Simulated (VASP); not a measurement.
# Ba3AsN (Pm-3m) in VASP: further runs, part 2 of 2

VASP 6.6.1. The steps go on from the part before.

**3. Single point, PBEsol**

This run uses another cell than the first one, of 33.05 Å³/atom.

INCAR reads:

```
SYSTEM = Ba3AsN
ALGO = Normal ; EDIFF = 1E-6
ENCUT = 600 ; GGA = PS
GGA_COMPAT = .False. ; ISIF = 2
ISMEAR = 0 ; LASPH = .True.
LCHARG = .False. ; LREAL = .False.
LWAVE = .False. ; NBANDS = 28
NELM = 120 ; PREC = Accurate
SIGMA = 0.01
```

KPOINTS reads:

```
k-points
0
Gamma
  4 4 4
  0 0 0
```

POSCAR reads:

```
Ba3AsN
1.0
    5.4875850000      0.0000000000      0.0000000000
    0.0000000000      5.4875850000      0.0000000000
    0.0000000000      0.0000000000      5.4875850000
Ba As N
3 1 1
Direct
    0.0000000000      0.5000000000      0.5000000000
    0.5000000000      0.0000000000      0.5000000000
    0.5000000000      0.5000000000      0.0000000000
    0.0000000000      0.0000000000      0.0000000000
    0.5000000000      0.5000000000      0.5000000000
```

Potentials or basis: VASP PAW PBE potentials, release 64 (Ba_sv, As, N).

Run with:

```sh
cat potpaw_PBE.64/Ba_sv/POTCAR potpaw_PBE.64/As/POTCAR potpaw_PBE.64/N/POTCAR > POTCAR
mpirun -np 1 vasp_std > vasp.out
```

OUTCAR:

```text
SYSTEM = Ba3AsN
   EDIFF = 1E-6
   ENCUT = 600
   GGA = PS
   ISIF = 2
   ISMEAR = 0
   LASPH = .True.
   LREAL = .False.
   NELM = 120
   PREC = Accurate

 ion  position               nearest neighbor table
   1  0.000  0.500  0.500-   5 2.74   5 2.74   2 3.88   3 3.88   2 3.88   2 3.88   3 3.88   3 3.88
                             3 3.88   2 3.88
   2  0.500  0.000  0.500-   5 2.74   5 2.74   1 3.88   3 3.88   1 3.88   3 3.88   3 3.88   3 3.88
                             1 3.88   1 3.88
   3  0.500  0.500  0.000-   5 2.74   5 2.74   1 3.88   1 3.88   2 3.88   2 3.88   2 3.88   2 3.88
                             1 3.88   1 3.88
   4  0.000  0.000  0.000-
   5  0.500  0.500  0.500-   1 2.74   2 2.74   3 2.74   3 2.74   2 2.74   1 2.74

  LATTYP: Found a simple cubic cell.
 ALAT       =     5.4875850000

  Lattice vectors:

 A1 = (   5.4875850000,   0.0000000000,   0.0000000000)
 A2 = (   0.0000000000,   5.4875850000,   0.0000000000)
 A3 = (   0.0000000000,   0.0000000000,   5.4875850000)

Analysis of symmetry for initial positions (statically):
=====================================================================
 Subroutine PRICEL returns:
 Original cell was already a primitive cell.

 Routine SETGRP: Setting up the symmetry group for a
 simple cubic supercell.

 Subroutine GETGRP returns: Found 48 space group operations
 (whereof 48 operations were pure point group operations)
 out of a pool of 48 trial point group operations.

The static configuration has the point symmetry O_h .

Analysis of symmetry for dynamics (positions and initial velocities):
=====================================================================
 Subroutine PRICEL returns:
 Original cell was already a primitive cell.

 Routine SETGRP: Setting up the symmetry group for a
 simple cubic supercell.

 Subroutine GETGRP returns: Found 48 space group operations
 (whereof 48 operations were pure point group operations)
 out of a pool of 48 trial point group operations.

The dynamic configuration has the point symmetry O_h .

 Subroutine INISYM returns: Found 48 space group operations
 (whereof 48 operations are pure point group operations),
 and found     1 'primitive' translations

----------------------------------------------------------------------------------------

                                     Primitive cell

  volume of cell :     165.2509

  direct lattice vectors                    reciprocal lattice vectors
     5.487585000  0.000000000  0.000000000     0.182229524  0.000000000  0.000000000
     0.000000000  5.487585000  0.000000000     0.000000000  0.182229524  0.000000000
     0.000000000  0.000000000  5.487585000     0.000000000  0.000000000  0.182229524

  length of vectors
     5.487585000  5.487585000  5.487585000     0.182229524  0.182229524  0.182229524

  position of ions in fractional coordinates (direct lattice)
     0.000000000  0.500000000  0.500000000
     0.500000000  0.000000000  0.500000000
     0.500000000  0.500000000  0.000000000
     0.000000000  0.000000000  0.000000000
     0.500000000  0.500000000  0.500000000
[... 32 lines left out ...]

 Found     10 irreducible k-points:

 Following reciprocal coordinates:
            Coordinates               Weight
  0.000000  0.000000  0.000000      1.000000
  0.250000  0.000000  0.000000      6.000000
  0.500000  0.000000  0.000000      3.000000
  0.250000  0.250000  0.000000     12.000000
  0.500000  0.250000  0.000000     12.000000
  0.500000  0.500000  0.000000      3.000000
  0.250000  0.250000  0.250000      8.000000
  0.500000  0.250000  0.250000     12.000000
  0.500000  0.500000  0.250000      6.000000
  0.500000  0.500000  0.500000      1.000000
   k-points           NKPTS =     10   k-points in BZ     NKDIM =     10   number of bands    NBANDS=     28
   number of dos      NEDOS =    301   number of ions     NIONS =      5
   total plane-waves  NPLWV = 110592
   dimension x,y,z NGX =    48 NGY =   48 NGZ =   48
   dimension x,y,z NGXF=    96 NGYF=   96 NGZF=   96
   ions per type =               3   1   1
   NGX,Y,Z   is equivalent  to a cutoff of  14.54, 14.54, 14.54 a.u.
   NGXF,Y,Z  is equivalent  to a cutoff of  29.08, 29.08, 29.08 a.u.
 SYSTEM =  Ba3AsN
   PREC   = accura    normal or accurate (medium, high low for compatibility)
   ISTART =      0    job   : 0-new  1-cont  2-samecut
   ICHARG =      2    charge: 1-file 2-atom 10-const
   ISPIN  =      1    spin polarized calculation?
   LNONCOLLINEAR =      F non collinear calculations
   LSORBIT =      F    spin-orbit coupling
   LASPH  =      T    aspherical Exc in radial PAW
   ENCUT  =  600.0 eV  44.10 Ry    6.64 a.u.  10.96 10.96 10.96*2*pi/ulx,y,z
   NELM   =    120;   NELMIN=  2; NELMDL= -5     # of ELM steps
   EDIFF  = 0.1E-05   stopping-criterion for ELM
   LREAL  =      F    real-space projection
   EDIFFG = 0.1E-04   stopping-criterion for IOM
   NSW    =      0    number of steps for IOM
   IBRION =     -1    ionic relax: 0-MD 1-quasi-New 2-CG
   NFREE  =      0    steps in history (QN), initial steepest desc. (CG)
   ISIF   =      2    stress and relaxation
   ISYM   =      2    0-nonsym 1-usesym 2-fastsym
   POTIM  = 0.5000    time-step for ionic-motion
   TEBEG  =    0.0;   TEEND  =   0.0 temperature during run
   PSTRESS=    0.0 pullay stress
   NELECT =      40.0000    total number of electrons
   NUPDOWN=      -1.0000    fix difference up-down
   EMIN   =  10.00;   EMAX   =-10.00  energy-range for DOS
   EFERMI =   0.00;   METHOD = LEGACY
   ISMEAR =     0;   SIGMA  =   0.01  broadening in eV -4-tet -1-fermi 0-gaus
   EFERMI_NEDOS =   21; number of points for ismear=-14 and -15
   IALGO  =     38    algorithm
   IMIX   =      4    mixing-type and parameters
     AMIX     =   0.40;   BMIX     =  1.00
     AMIX_MAG =   1.60;   BMIX_MAG =  1.00
  volume/ion in A,a.u.               =      33.05       223.03
  Fermi-wavevector in a.u.,A,eV,Ry     =   1.020266  1.928024 14.162895  1.040943
  Thomas-Fermi vector in A             =   2.153826
   LORBIT       =      0    0 simple, 1 ext, 2 COOP (PROOUT), +10 PAW based schemes
   GGA     = PS    functional components
   LHFCALC =     F    Hartree Fock is set to
   AEXX    =    0.0000 exact exchange contribution
   IVDW    =     0    specifies the selected vdW correction
   LEPSILON=     F    determine dielectric tensor
   LRPA    =     F    only Hartree local field effects (RPA)
 non-spin polarized calculation
 Gauss-broadening in eV      SIGMA  =   0.01
  energy-cutoff  :      600.00
  volume of cell :      165.25
 maximum number of plane-waves:      5552
 NGX is ok and might be reduce to    48
   NGX = 21   NGY = 21   NGZ = 21

 number of electron      39.9999997 magnetization

 Free energy of the ion-electron system (eV)
  ---------------------------------------------------
  ext. energy  EPLUGINS =         0.00000000
  ---------------------------------------------------
  free energy    TOTEN  =       -23.62937978 eV

  energy without entropy =      -23.62913874  energy(sigma->0) =      -23.62925926

 E-fermi :   2.6733     XC(G=0):  -8.8885

 val. band max:        2.6379778333   @ k =   0.0000   0.0000   0.0000
 cond. band min:       2.6763129281   @ k =   0.0000   0.0000   0.0000
 fundamental gap:      0.0383350948
 Fermi energy:         2.6732672302

 k-point     1 :       0.0000    0.0000    0.0000
  band No.  band energies     occupation
      1     -25.3901      2.00000
      2     -25.1540      2.00000
      3     -25.1540      2.00000
      4     -11.0896      2.00000
      5     -11.0896      2.00000
      6     -11.0896      2.00000
[... 299 lines left out ...]
     27       5.1154      0.00000
     28       7.0041      0.00000

------------------------ aborting loop because EDIFF is reached ----------------------------------------

  FORCE on cell =-STRESS in cart. coord.  units (eV):
  Direction    XX          YY          ZZ          XY          YZ          ZX
  --------------------------------------------------------------------------------------
  -------------------------------------------------------------------------------------
  Total       -2.0463205     -2.0463205     -2.0463205     -0.0000000     -0.0000000     -0.0000000
  in kB      -19.8399442    -19.8399442    -19.8399442     -0.0000000     -0.0000000     -0.0000000
  external PRESSURE =     -19.8399442 kB  Pullay stress =       0.0000000 kB

 VOLUME and BASIS-vectors are now :
 -----------------------------------------------------------------------------
  energy-cutoff  :      600.00
  volume of cell :      165.25
      direct lattice vectors                 reciprocal lattice vectors
     5.487585000  0.000000000  0.000000000     0.182229524  0.000000000  0.000000000
     0.000000000  5.487585000  0.000000000     0.000000000  0.182229524  0.000000000
     0.000000000  0.000000000  5.487585000     0.000000000  0.000000000  0.182229524

 POSITION                                       TOTAL-FORCE (eV/Angst)
 -----------------------------------------------------------------------------------
      0.00000      2.74379      2.74379         0.000000      0.000000      0.000000
      2.74379      0.00000      2.74379         0.000000      0.000000      0.000000
      2.74379      2.74379      0.00000         0.000000      0.000000      0.000000
      0.00000      0.00000      0.00000         0.000000      0.000000      0.000000
      2.74379      2.74379      2.74379         0.000000      0.000000      0.000000
 -----------------------------------------------------------------------------------
    total drift:                                0.000000     -0.000000     -0.000000

  FREE ENERGIE OF THE ION-ELECTRON SYSTEM (eV)
  ---------------------------------------------------
  free  energy   TOTEN  =       -23.6293797751 eV

  energy  without entropy=      -23.6291387394  energy(sigma->0) =      -23.62925926
```

stdout:

```text
POSCAR found type information on POSCAR BaAsN
 POSCAR found :  3 types and       5 ions
 scaLAPACK will be used
 -----------------------------------------------------------------------------
|                                                                             |
|                                                                             |
|     You enforced a specific xc type in the INCAR file but a different       |
|     I HOPE YOU KNOW WHAT YOU ARE DOING!                                     |
|                                                                             |
 -----------------------------------------------------------------------------

 LDA part: xc-table for (Slater+PW92), standard interpolation
 POSCAR, INCAR and KPOINTS ok, starting setup
 FFT: planning ... GRIDC
 FFT: planning ... GRID_SOFT
 FFT: planning ... GRID
 WAVECAR not read
 entering main loop
```

It took 82 s on 1 thread of Intel Xeon 8481C, shared host; peak memory 0.35 GiB.

Results:

```yaml
Free_energy: -23.6294 eV
Pressure: -2.0 GPa
Band_gap_on_the_k_mesh: zero (filled and empty bands touch)
```

Levels at points of the mesh, in eV from the Fermi level:
```tsv
k point	band 16	band 17	band 18	band 19	band 20	band 21	band 22	band 23	band 24	band 25
(0.00, 0.00, 0.00)	-0.70	-0.70	-0.04	-0.04	0.00	0.00	0.00	0.19	0.45	0.45
(0.50, 0.00, 0.00)	-1.80	-1.27	-1.27	-0.32	-0.32	0.93	1.36	1.58	2.08	2.47
(0.50, 0.50, 0.00)	-2.20	-1.65	-1.64	-1.64	-0.63	2.19	2.19	2.56	2.56	2.61
(0.50, 0.50, 0.50)	-2.47	-2.47	-1.05	-1.05	-1.05	1.44	1.53	1.53	1.53	2.44
```

Caveat: semilocal functionals underestimate gaps, and a narrow one can read as zero; the PAW data sets were made with another functional, which shifts forces and pressure a little; spin-orbit coupling is left out, which moves the levels of the heavy elements.

The gap in the log of VASP goes by the Fermi energy; the results here count the filled bands.